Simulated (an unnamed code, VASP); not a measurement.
# Cu2O: VASP beside the unnamed code, part 2 of 2

Aim: how closely do two programs agree when they are given the same cell, functional and k mesh? The structure shown is the end of the unnamed-code relaxation below.

VASP 6.6.1 and the unnamed code.

So far: Starting point; the unnamed code: relaxation, PBEsol; VASP: single point, PBEsol, pair 1; Differences.

### 6. VASP: single point, PBEsol, pair 2

Level of this step: PBEsol, no spin polarisation; plane waves and PAW (Cu, O) (VASP).

The same cell, functional, mesh and smearing now go to VASP, with its own data sets.

INCAR reads:

```
SYSTEM = Cu2O
PREC = Accurate
ENCUT = 600
EDIFF = 1E-06
NELM = 120
ISMEAR = -1
SIGMA = 0.02
LREAL = .FALSE.
ALGO = Normal
GGA = PS
NBANDS = 34
LASPH = .TRUE.
LORBIT = 11
LWAVE = .FALSE.
LCHARG = .FALSE.
ISIF = 2
GGA_COMPAT = .FALSE.
EFERMI = MIDGAP
KPAR = 2
```

POSCAR reads:

```
Cu2O
1.0
    4.2419421014      0.0000000000      0.0000000000
    0.0000000000      4.2419421014      0.0000000000
    0.0000000000      0.0000000000      4.1799710700
Cu O
4 2
Direct
    0.2500000000      0.2500000000      0.2500000000
    0.2500000000      0.7500000000      0.7500000000
    0.7500000000      0.7500000000      0.2500000000
    0.7500000000      0.2500000000      0.7500000000
    0.0000000000      0.0000000000      0.0000000000
    0.5000000000      0.5000000000      0.5000000000
```

KPOINTS reads:

```
Automatic mesh
0
Gamma
7 7 7
0 0 0
```

PAW data sets: Cu and O (PBE family, release 64).

Launch:

```
$ mpirun -np 2 vasp_std
```

Numbers of over 12 decimals in the logs are rounded to 6 here.

The log of the run:

```text
[banner, memory and clock lines left out]
running    2 mpi-ranks, on    1 nodes
[...]
[... a notice as in an earlier step ...]

 LDA part: xc-table for (Slater+PW92), standard interpolation
 POSCAR, INCAR and KPOINTS ok, starting setup
[...]
entering main loop
       N       E                     dE             d eps       ncg     rms          rms(c)
DAV:   1     0.557375686986E+03    0.55738E+03   -0.28088E+04  2720   0.292E+03
DAV:   2     0.640384794572E+02   -0.49334E+03   -0.47816E+03  2724   0.505E+02
DAV:   3    -0.292560954925E+02   -0.93295E+02   -0.89716E+02  3718   0.241E+02
DAV:   4    -0.362299466202E+02   -0.69739E+01   -0.68502E+01  4126   0.716E+01
[...]
DAV:  13    -0.299686459001E+02    0.13819E-05   -0.20639E-04  3680   0.216E-01    0.149E-02
DAV:  14    -0.299686425121E+02    0.33880E-05   -0.22306E-05  3636   0.103E-01    0.437E-03
DAV:  15    -0.299686422530E+02    0.25912E-06   -0.73417E-07  1584   0.170E-02
   1 F= -.29968642E+02 E0= -.29968642E+02  d E =-.575273E-08
```

Hardware: 2 MPI ranks of Intel Xeon 6975P-C (Granite Rapids), shared host.

From OUTCAR (step 6):

```text
  Total        0.3845108      0.3845108      0.4934792      0.0000000      0.0000000      0.0000000
  in kB        8.1906118      8.1906118     10.5117893      0.0000000      0.0000000      0.0000000
  external PRESSURE =       8.9643376 kB  Pullay stress =       0.0000000 kB

 POSITION                                       TOTAL-FORCE (eV/Angst)
 -----------------------------------------------------------------------------------
      1.06049      1.06049      1.04499        -0.000000      0.000000     -0.000000
      1.06049      3.18146      3.13498         0.000000      0.000000      0.000000
      3.18146      3.18146      1.04499        -0.000000     -0.000000     -0.000000
      3.18146      1.06049      3.13498         0.000000     -0.000000      0.000000
      0.00000      0.00000      0.00000         0.000000     -0.000000     -0.000000
      2.12097      2.12097      2.08999         0.000000     -0.000000     -0.000000
 -----------------------------------------------------------------------------------
    total drift:                                0.000000      0.000000      0.000000

  FREE ENERGIE OF THE ION-ELECTRON SYSTEM (eV)
  ---------------------------------------------------
  free  energy   TOTEN  =       -29.9686422530 eV

  energy  without entropy=      -29.9686422472  energy(sigma->0) =      -29.96864225

[... 1 part as in an earlier step ...]

[... 2 further parts left out ...]
[key lines of the parts left out:]
E-fermi :   5.2204
```

The run ends at a pressure of 0.90 GPa.

### 7. Differences

What differs besides the data sets and the points named for the pairs above, as far as they apply: the data sets hold 88 valence electrons in the unnamed code (on its PAW soft_1 files) and 56 in VASP. Total energies have different zeros and are not compared.

Both answers:

| quantity | unnamed code | VASP | difference |
| --- | --- | --- | --- |
| pressure (GPa) | 0.09 | 0.90 | -0.81 |
| gap on the k mesh (eV) | 0.534 | 0.543 | -0.009 |

A gap on the mesh is an upper bound, since the band edges may lie between its points.

### 8. The unnamed code: relaxation, PBEsol

This run makes the geometry at which the two programs are then compared. The cell compared in this pair holds 75.31 Å³, against 75.21 Å³ for the pair before.

The structure compared here is the end of the unnamed-code relaxation.

input.yaml reads:

```yaml
crystal:
  lattice:
    - [4.2116375175, 0.0, 0.0]
    - [0.0, 4.2116375175, 0.0]
    - [0.0, 0.0, 4.26441493]
  atoms:
    - { symbol: Cu, position: [0.25, 0.25, 0.25] }
    - { symbol: Cu, position: [0.25, 0.75, 0.75] }
    - { symbol: Cu, position: [0.75, 0.75, 0.25] }
    - { symbol: Cu, position: [0.75, 0.25, 0.75] }
    - { symbol: O, position: [0.0, 0.0, 0.0] }
    - { symbol: O, position: [0.5, 0.5, 0.5] }
kpoints:
  mp_grid: { grid: [7, 7, 7] }
scf:
  occupations: { method: fermi_dirac, width: 0.02 }
hamiltonian:
  xc: pbesol
  pseudopotentials: { kind: paw, paw: { folder: soft_1 }, xc_functional: pbe }
basis:
  ecutwfc: 600
output:
  forces: true
  stress: true
relax:
  f_tol: 0.005
  max_steps: 70
  cell: { stress_tol: 0.02, p_target: 0, fix: [c, alpha, beta, gamma] }
```

Launch:

```
$ dft run input.yaml --threads 4 --pin off --max-ram 10240MiB --backend cpu --events-out ev --progress --plain --runs-dir out
```

The log of the run:

```text
[...]
Crystal: 6 atoms, lattice volume = 75.642 Å³
Basis set: ecut = 600 eV, 2525 PW (Γ), exchange–correlation on 72×72×72 points (8 copies of the dense FFT grid, shifted against one another)
Bands: 53, of which v1, the nominal top of the filled ones, is band 44 counted from 1 (43 counted from 0)
Symmetry: 16 space group operations
[...]
k-points: 40 of 343
[...]
cell:  # Å, volume = 75.3127 Å³
    - [4.202467, 0, 0]
    - [0, 4.202467, 0]
    - [0, 0, 4.26441493]
  atoms:
    - { symbol: Cu, position: [0.25, 0.25, 0.250000] }
    - { symbol: Cu, position: [0.25, 0.750000, 0.75] }
    - { symbol: Cu, position: [0.750000, 0.750000, 0.250000] }
    - { symbol: Cu, position: [0.750000, 0.25, 0.75] }
    - { symbol: O, position: [0, 0, 0] }
    - { symbol: O, position: [0.5, 0.5, 0.500000] }
[key lines of the parts left out:]
SCF converged after 8 iterations
Free energy (F): -27473.993786 eV
Fermi energy:    11.304417 eV
P = ⅓ Tr σ = -0.0832 GPa (-0.832 kbar)
```

Together with a second run for the bands (not shown), it took 43 s on 4 threads of Arm Neoverse N1, shared host.

### 9. VASP: single point, PBEsol, pair 3

The same cell, functional, mesh and smearing now go to VASP, with its own data sets.

INCAR is that of step 6.

POSCAR reads:

```
Cu2O
1.0
    4.2024671995      0.0000000000      0.0000000000
    0.0000000000      4.2024671995      0.0000000000
    0.0000000000      0.0000000000      4.2644149300
Cu O
4 2
Direct
    0.2500000000      0.2500000000      0.2500000000
    0.2500000000      0.7500000000      0.7500000000
    0.7500000000      0.7500000000      0.2500000000
    0.7500000000      0.2500000000      0.7500000000
    0.0000000000      0.0000000000      1.0000000000
    0.5000000000      0.5000000000      0.5000000000
```

KPOINTS is that of step 6.

Launch:

```
$ mpirun -np 2 vasp_std
```

The log of the run:

```text
[... set-up lines as in an earlier step ...]
 entering main loop
       N       E                     dE             d eps       ncg     rms          rms(c)
DAV:   1     0.553781074312E+03    0.55378E+03   -0.28089E+04  2728   0.293E+03
DAV:   2     0.623686664729E+02   -0.49141E+03   -0.47653E+03  2722   0.504E+02
DAV:   3    -0.295449514175E+02   -0.91914E+02   -0.88516E+02  3710   0.240E+02
DAV:   4    -0.362410142424E+02   -0.66961E+01   -0.65634E+01  4136   0.707E+01
[...]
DAV:  13    -0.299692981041E+02    0.13112E-05   -0.20378E-04  3670   0.213E-01    0.149E-02
DAV:  14    -0.299692947910E+02    0.33131E-05   -0.21504E-05  3532   0.101E-01    0.426E-03
DAV:  15    -0.299692945493E+02    0.24171E-06   -0.70520E-07  1560   0.170E-02
   1 F= -.29969295E+02 E0= -.29969295E+02  d E =-.594926E-08
```

OUTCAR, selected parts (step 9):

```text
  Total        0.3748982      0.3748982      0.2657233      0.0000000      0.0000000     -0.0000000
  in kB        7.9754616      7.9754616      5.6529099      0.0000000      0.0000000     -0.0000000
  external PRESSURE =       7.2012777 kB  Pullay stress =       0.0000000 kB

 POSITION                                       TOTAL-FORCE (eV/Angst)
 -----------------------------------------------------------------------------------
      1.05062      1.05062      1.06610        -0.000000      0.000000      0.000000
      1.05062      3.15185      3.19831         0.000000      0.000000     -0.000000
      3.15185      3.15185      1.06610        -0.000000     -0.000000      0.000000
      3.15185      1.05062      3.19831         0.000000      0.000000     -0.000000
      0.00000      0.00000      0.00000        -0.000000      0.000000     -0.000000
      2.10123      2.10123      2.13221        -0.000000      0.000000     -0.000000
 -----------------------------------------------------------------------------------
    total drift:                                0.000000      0.000000      0.000000

  FREE ENERGIE OF THE ION-ELECTRON SYSTEM (eV)
  ---------------------------------------------------
  free  energy   TOTEN  =       -29.9692945493 eV

  energy  without entropy=      -29.9692945434  energy(sigma->0) =      -29.96929455

[... 1 part as in an earlier step ...]

[... 2 further parts left out ...]
[key lines of the parts left out:]
E-fermi :   5.2028
```

The run ends at a pressure of 0.72 GPa.

### 10. Comparison

What differs besides the data sets and the points named for the pairs above, as far as they apply: the data sets hold 88 valence electrons in the unnamed code (on its PAW soft_1 files) and 56 in VASP. Total energies have different zeros and are not compared.

Both answers:

| quantity | unnamed code | VASP | difference |
| --- | --- | --- | --- |
| pressure (GPa) | -0.08 | 0.72 | -0.80 |
| gap on the k mesh (eV) | 0.543 | 0.552 | -0.009 |

A gap on the mesh is an upper bound, since the band edges may lie between its points.

### 11. Results

| Property | Result |
| --- | --- |
| difference in gap on the k mesh (single point, PBEsol, pair 1) | -0.0092 eV |
| difference in pressure (single point, PBEsol, pair 1) | -0.81 GPa |
| difference in gap on the k mesh (single point, PBEsol, pair 2) | -0.0093 eV |
| difference in pressure (single point, PBEsol, pair 2) | -0.81 GPa |
| difference in gap on the k mesh (single point, PBEsol, pair 3) | -0.0093 eV |
| difference in pressure (single point, PBEsol, pair 3) | -0.80 GPa |

What this shows: The difference in pressure is -0.81 GPa (single point, PBEsol, pair 1), within the 1 GPa picked in this series as the mark of a large difference. The data sets hold unlike numbers of valence electrons (88 in the unnamed code and 56 in VASP), so part of the differences may come from the potentials. 1 further pair of this series is not shown here. Such differences can come from data sets, numerical settings and the points named under the comparisons, not from the functional's error against experiment.

[Lines on the potential files, build, host, timing and source positions are cut from VASP's logs without a mark.]

[Logs are printed without paths, hosts, clocks, repeated set-up lines and the standing remarks that a program may print on its own settings, such as how far it seeks lower states.]

[Hosts, paths, dates, database ids (printed as entryN), source tags and the programs' standing remarks are cut or masked in the printed files.]

[VASP runs that did not converge can be left out without a line of their own.]
